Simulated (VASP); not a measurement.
# CsIrO3 (Pm-3m) in VASP: notebook, part 2 of 2

VASP 6.6.1. Earlier steps stand in the parts before.

**3. Relaxation of cell and atoms, PBEsol, target pressure 2 GPa, at which the enthalpy is minimised**

File INCAR:

```
  PREC = Accurate
  ENCUT = 600
  EDIFF = 1E-6
  ISMEAR = 1
  SIGMA = 0.1
  LREAL = False
  LASPH = True
  NELM = 60
  ALGO = Normal
  ISIF = 3
  LWAVE = False
  LCHARG = False
  GGA = PS
  IBRION = 2
  NSW = 80
  EDIFFG = -0.02
  PSTRESS = 20.0
```

File KPOINTS:

```
regular mesh
0
Gamma
  6 6 6
```

File POSCAR:

```
CsIrO3
1.0
    4.0936800000      0.0000000000      0.0000000000
    0.0000000000      4.0936800000      0.0000000000
    0.0000000000      0.0000000000      4.0936800000
Cs Ir O
1 1 3
Direct
    0.0000000000      0.0000000000      0.0000000000
    0.5000000000      0.5000000000      0.5000000000
    0.5000000000      0.5000000000      0.0000000000
    0.5000000000      0.0000000000      0.5000000000
    0.0000000000      0.5000000000      0.5000000000
```

Potentials or basis: VASP PAW PBE potentials, release 64 (Cs_sv, Ir, O).

Command:

```sh
$ cat potpaw_PBE.64/Cs_sv/POTCAR potpaw_PBE.64/Ir/POTCAR potpaw_PBE.64/O/POTCAR > POTCAR
$ mpirun -np 1 vasp_std > vasp.out
```

OUTCAR:

```text
PREC = Accurate
   ENCUT = 600
   EDIFF = 1E-6
   ISMEAR = 1
   LREAL = False
   LASPH = True
   NELM = 60
   ISIF = 3
   GGA = PS
   IBRION = 2
   NSW = 80
   EDIFFG = -0.02
   PSTRESS = 20.0

 ion  position               nearest neighbor table
   1  0.000  0.000  0.000-
   2  0.500  0.500  0.500-   3 2.05   4 2.05   5 2.05   3 2.05   4 2.05   5 2.05
   3  0.500  0.500  0.000-   2 2.05   2 2.05
   4  0.500  0.000  0.500-   2 2.05   2 2.05
   5  0.000  0.500  0.500-   2 2.05   2 2.05

  LATTYP: Found a simple cubic cell.
 ALAT       =     4.0936800000

  Lattice vectors:

 A1 = (   4.0936800000,   0.0000000000,   0.0000000000)
 A2 = (   0.0000000000,   4.0936800000,   0.0000000000)
 A3 = (   0.0000000000,   0.0000000000,   4.0936800000)

Analysis of symmetry for initial positions (statically):
=====================================================================
 Subroutine PRICEL returns:
 Original cell was already a primitive cell.

 Routine SETGRP: Setting up the symmetry group for a
 simple cubic supercell.

 Subroutine GETGRP returns: Found 48 space group operations
 (whereof 48 operations were pure point group operations)
 out of a pool of 48 trial point group operations.

The static configuration has the point symmetry O_h .

Analysis of symmetry for dynamics (positions and initial velocities):
=====================================================================
 Subroutine PRICEL returns:
 Original cell was already a primitive cell.

 Routine SETGRP: Setting up the symmetry group for a
 simple cubic supercell.

 Subroutine GETGRP returns: Found 48 space group operations
 (whereof 48 operations were pure point group operations)
 out of a pool of 48 trial point group operations.

The dynamic configuration has the point symmetry O_h .

 Subroutine INISYM returns: Found 48 space group operations
 (whereof 48 operations are pure point group operations),
 and found     1 'primitive' translations

----------------------------------------------------------------------------------------

                                     Primitive cell

  volume of cell :      68.6028

  direct lattice vectors                    reciprocal lattice vectors
     4.093680000  0.000000000  0.000000000     0.244278986  0.000000000  0.000000000
     0.000000000  4.093680000  0.000000000     0.000000000  0.244278986  0.000000000
     0.000000000  0.000000000  4.093680000     0.000000000  0.000000000  0.244278986

  length of vectors
     4.093680000  4.093680000  4.093680000     0.244278986  0.244278986  0.244278986

  position of ions in fractional coordinates (direct lattice)
     0.000000000  0.000000000  0.000000000
     0.500000000  0.500000000  0.500000000
     0.500000000  0.500000000  0.000000000
     0.500000000  0.000000000  0.500000000
     0.000000000  0.500000000  0.500000000

  ion indices of the primitive-cell ions
   primitive index   ion index
                 1           1
                 2           2
                 3           3
                 4           4
                 5           5

----------------------------------------------------------------------------------------

 KPOINTS: regular mesh

Automatic generation of k-mesh.
 Grid dimensions read from file:
 generate k-points for:    6    6    6

 Generating k-lattice:

  Cartesian coordinates                     Fractional coordinates (reciprocal lattice)
     0.040713164  0.000000000  0.000000000     0.166666667  0.000000000  0.000000000
     0.000000000  0.040713164  0.000000000     0.000000000  0.166666667  0.000000000
     0.000000000  0.000000000  0.040713164     0.000000000  0.000000000  0.166666667

  Length of vectors
     0.040713164  0.040713164  0.040713164

  Shift w.r.t. Gamma in fractional coordinates (k-lattice)
     0.000000000  0.000000000  0.000000000

 Subroutine IBZKPT returns following result:
 ===========================================

 Found     20 irreducible k-points:

 Following reciprocal coordinates:
            Coordinates               Weight
  0.000000  0.000000  0.000000      1.000000
  0.166667  0.000000  0.000000      6.000000
  0.333333  0.000000  0.000000      6.000000
  0.500000  0.000000  0.000000      3.000000
  0.166667  0.166667  0.000000     12.000000
  0.333333  0.166667  0.000000     24.000000
[... 12 lines left out ...]
  0.500000  0.500000  0.333333      6.000000
  0.500000  0.500000  0.500000      1.000000
   k-points           NKPTS =     20   k-points in BZ     NKDIM =     20   number of bands    NBANDS=     22
   number of dos      NEDOS =    301   number of ions     NIONS =      5
   total plane-waves  NPLWV =  46656
   dimension x,y,z NGX =    36 NGY =   36 NGZ =   36
   dimension x,y,z NGXF=    72 NGYF=   72 NGZF=   72
   ions per type =               1   1   3
   NGX,Y,Z   is equivalent  to a cutoff of  14.62, 14.62, 14.62 a.u.
   NGXF,Y,Z  is equivalent  to a cutoff of  29.24, 29.24, 29.24 a.u.
 SYSTEM =  unknown system
   PREC   = accura    normal or accurate (medium, high low for compatibility)
   ISTART =      0    job   : 0-new  1-cont  2-samecut
   ICHARG =      2    charge: 1-file 2-atom 10-const
   ISPIN  =      1    spin polarized calculation?
   LNONCOLLINEAR =      F non collinear calculations
   LSORBIT =      F    spin-orbit coupling
   LASPH  =      T    aspherical Exc in radial PAW
   ENCUT  =  600.0 eV  44.10 Ry    6.64 a.u.   8.18  8.18  8.18*2*pi/ulx,y,z
   NELM   =     60;   NELMIN=  2; NELMDL= -5     # of ELM steps
   EDIFF  = 0.1E-05   stopping-criterion for ELM
   LREAL  =      F    real-space projection
   EDIFFG = -.2E-01   stopping-criterion for IOM
   NSW    =     80    number of steps for IOM
   IBRION =      2    ionic relax: 0-MD 1-quasi-New 2-CG
   NFREE  =      1    steps in history (QN), initial steepest desc. (CG)
   ISIF   =      3    stress and relaxation
   ISYM   =      2    0-nonsym 1-usesym 2-fastsym
   POTIM  = 0.5000    time-step for ionic-motion
   TEBEG  =    0.0;   TEEND  =   0.0 temperature during run
   PSTRESS=   20.0 pullay stress
   NELECT =      36.0000    total number of electrons
   NUPDOWN=      -1.0000    fix difference up-down
   EMIN   =  10.00;   EMAX   =-10.00  energy-range for DOS
   EFERMI =   0.00;   METHOD = LEGACY
   ISMEAR =     1;   SIGMA  =   0.10  broadening in eV -4-tet -1-fermi 0-gaus
   EFERMI_NEDOS =   21; number of points for ismear=-14 and -15
   IALGO  =     38    algorithm
   IMIX   =      4    mixing-type and parameters
     AMIX     =   0.40;   BMIX     =  1.00
     AMIX_MAG =   1.60;   BMIX_MAG =  1.00
  volume/ion in A,a.u.               =      13.72        92.59
  Fermi-wavevector in a.u.,A,eV,Ry     =   1.320470  2.495326 23.723666  1.743640
  Thomas-Fermi vector in A             =   2.450294
   LORBIT       =      0    0 simple, 1 ext, 2 COOP (PROOUT), +10 PAW based schemes
   GGA     = PS    functional components
   LHFCALC =     F    Hartree Fock is set to
   AEXX    =    0.0000 exact exchange contribution
   IVDW    =     0    specifies the selected vdW correction
   LEPSILON=     F    determine dielectric tensor
   LRPA    =     F    only Hartree local field effects (RPA)
 conjugate gradient relaxation of ions
 non-spin polarized calculation
 Methfessel and Paxton  Order N= 1 SIGMA  =   0.10
  energy-cutoff  :      600.00
  volume of cell :       68.60
 maximum number of plane-waves:      2320
 NGX is ok and might be reduce to    36
   NGX = 17   NGY = 17   NGZ = 17

--------------------------------------- Ionic step        1  -------------------------------------------

 number of electron      35.9999988 magnetization

 Free energy of the ion-electron system (eV)
  ---------------------------------------------------
  ext. energy  EPLUGINS =         0.00000000
  ---------------------------------------------------
  free energy    TOTEN  =       -29.99090159 eV

  energy without entropy =      -29.98973052  energy(sigma->0) =      -29.99051123

------------------------ aborting loop because EDIFF is reached ----------------------------------------

  FORCE on cell =-STRESS in cart. coord.  units (eV):
  Direction    XX          YY          ZZ          XY          YZ          ZX
  --------------------------------------------------------------------------------------
  -------------------------------------------------------------------------------------
  Total       -3.1929688     -3.1929688     -3.1929688     -0.0000000     -0.0000000      0.0000000
  in kB      -74.5699050    -74.5699050    -74.5699050     -0.0000000     -0.0000000      0.0000000
  external PRESSURE =     -94.5699050 kB  Pullay stress =      20.0000000 kB
[... 67 lines left out ...]
  enthalpy is  TOTEN    =       -29.1531978406 eV   P V=        0.7598644403

--------------------------------------- Ionic step        3  -------------------------------------------

 number of electron      35.9999999 magnetization

 Free energy of the ion-electron system (eV)
  ---------------------------------------------------
  ext. energy  EPLUGINS =         0.00000000
  ---------------------------------------------------
  free energy    TOTEN  =       -30.07401579 eV

  energy without entropy =      -30.07571964  energy(sigma->0) =      -30.07458374

 E-fermi :   4.5879     XC(G=0): -11.9612

 val. band max:        4.5510782494   @ k =   0.5000   0.3333   0.0000
 cond. band min:       4.6036386154   @ k =   0.1667   0.1667   0.0000
 fundamental gap:      0.0525603659
 Fermi energy:         4.5879074510

 k-point     1 :       0.0000    0.0000    0.0000
  band No.  band energies     occupation
      1     -16.0133      2.00000
      2     -13.6957      2.00000
      3     -13.6957      2.00000
      4     -13.0877      2.00000
      5      -2.5933      2.00000
      6      -2.5933      2.00000
[... 521 lines left out ...]
  FREE ENERGIE OF THE ION-ELECTRON SYSTEM (eV)
  ---------------------------------------------------
  free  energy   TOTEN  =       -30.0740157855 eV

  energy  without entropy=      -30.0757196439  energy(sigma->0) =      -30.07458374

  enthalpy is  TOTEN    =       -29.2706525476 eV   P V=        0.8033632379

 reached required accuracy - stopping structural energy minimisation
```

Wall time 42 s (1 thread of Intel Xeon 6975P-C (Granite Rapids), shared host); peak memory 0.23 GiB.

What came out:

```yaml
Free_energy: -30.0740 eV
Relaxed_volume: 12.87 Å³/atom
Relaxed_cell: a = 4.007 Å, b = 4.007 Å, c = 4.007 Å, α = 90.00°, β = 90.00°, γ = 90.00°
Space_group_after_relaxing_to_0.1_Å: Pm-3m (No. 221)
Energy_change_on_relaxing_the_run_minimises_the_enthalpy: -16.6 meV/atom
Ionic_steps: 3
Pressure_after_relaxing: 1.9 GPa
Band_gap_on_the_k_mesh: zero (bands 18 and 19 overlap by 2.37 eV)
```

The path:
```
step  energy change (eV)  largest force (eV/Å)  pressure (GPa)  volume (Å³)
   1              0.0000                0.0000           -7.46        68.60
   2              0.0778                0.0000           13.70        60.87
   3             -0.0831                0.0000            1.92        64.36
```

Final structure:
```yaml
crystal:
  lattice:
    - [4.00741, 0.00000, 0.00000]
    - [0.00000, 4.00741, 0.00000]
    - [0.00000, 0.00000, 4.00741]
  atoms:
    - { symbol: Cs, position: [0.00000, 0.00000, 0.00000] }
    - { symbol: Ir, position: [0.50000, 0.50000, 0.50000] }
    - { symbol: O, position: [0.50000, 0.50000, 0.00000] }
    - { symbol: O, position: [0.50000, 0.00000, 0.50000] }
    - { symbol: O, position: [0.00000, 0.50000, 0.50000] }
```

Caveat: the cell is relaxed towards a set pressure, so the run minimises the enthalpy, not the energy; the PAW data sets were made with another functional, which shifts forces and pressure a little; spin-orbit coupling is left out, which moves the levels of the heavy elements.

**4. Relaxation of cell and atoms, PBEsol, target pressure 4 GPa, at which the enthalpy is minimised**

INCAR, as its differences from that of step 3:

```diff
@@ -16,2 +16,2 @@
   EDIFFG = -0.02
-  PSTRESS = 20.0
+  PSTRESS = 40.0
```

KPOINTS is that of step 3.

POSCAR is that of step 3.

Command:

```sh
$ cat potpaw_PBE.64/Cs_sv/POTCAR potpaw_PBE.64/Ir/POTCAR potpaw_PBE.64/O/POTCAR > POTCAR
$ mpirun -np 1 vasp_std > vasp.out
```

Run time: 42 s. Hardware: 1 thread of Intel Xeon 6975P-C (Granite Rapids), shared host; peak memory 0.23 GiB.

Results (log left out):

```yaml
Free_energy: -30.0622 eV
Relaxed_volume: 12.74 Å³/atom
Relaxed_cell: a = 3.994 Å, b = 3.994 Å, c = 3.994 Å, α = 90.00°, β = 90.00°, γ = 90.00°
Space_group_after_relaxing_to_0.1_Å: Pm-3m (No. 221)
Energy_change_on_relaxing_the_run_minimises_the_enthalpy: -14.3 meV/atom
Ionic_steps: 3
Pressure_after_relaxing: 3.8 GPa
Band_gap_on_the_k_mesh: zero (bands 18 and 19 overlap by 2.40 eV)
```

Step by step:
| step | energy change (eV) | largest force (eV/Å) | pressure (GPa) | volume (Å³) |
| --- | --- | --- | --- | --- |
| 1 | 0.0000 | 0.0000 | -7.46 | 68.60 |
| 2 | 0.2434 | 0.0000 | 20.55 | 59.32 |
| 3 | -0.0713 | 0.0000 | 3.79 | 63.69 |

Final structure:
```
Cs Ir O
1.0
     3.99360    0.00000    0.00000
     0.00000    3.99360    0.00000
     0.00000    0.00000    3.99360
Cs Ir O
1 1 3
Direct
  0.00000 0.00000 0.00000
  0.50000 0.50000 0.50000
  0.50000 0.50000 0.00000
  0.50000 0.00000 0.50000
  0.00000 0.50000 0.50000
```

Levels at points of the mesh, in eV from the Fermi level:
| k point | band 16 | band 17 | band 18 | band 19 | band 20 | band 21 |
| --- | --- | --- | --- | --- | --- | --- |
| (0.00, 0.00, 0.00) | -2.60 | -1.26 | -1.26 | -1.26 | -0.63 | -0.63 |
| (0.50, 0.00, 0.00) | -2.59 | -2.59 | -0.62 | 0.09 | 0.09 | 2.27 |
| (0.50, 0.50, 0.00) | -1.50 | -0.08 | -0.08 | 0.44 | 0.64 | 5.72 |
| (0.50, 0.50, 0.50) | -1.53 | 1.14 | 1.14 | 1.14 | 5.72 | 5.72 |

Caveat: the cell is relaxed towards a set pressure, so the run minimises the enthalpy, not the energy; the PAW data sets were made with another functional, which shifts forces and pressure a little; spin-orbit coupling is left out, which moves the levels of the heavy elements.

**5. Overview**

| cell | gap on the mesh (eV) | pressure (GPa) |
| --- | --- | --- |
| relaxed | none | 0.0 |
| relaxed to 2 GPa | none | 1.9 |
| relaxed to 4 GPa | none | 3.8 |

Alike in all rows: task relaxation of cell and atoms; level PBEsol; potentials or basis VASP PAW PBE potentials, release 64 (Cs_sv, Ir, O); no spin polarisation; k mesh 6 × 6 × 6; cutoff (eV) 600; smearing methfessel-paxton 0.1 eV.

Caveats: the PAW data sets were made with another functional, which shifts forces and pressure a little; spin-orbit coupling is left out, which moves the levels of the heavy elements; the cell is relaxed towards a set pressure, so the run minimises the enthalpy, not the energy (at least some runs).

Absolute energies hang on the potentials; compare differences alone.

The gap in the log of VASP goes by the Fermi energy; the results here count the filled bands.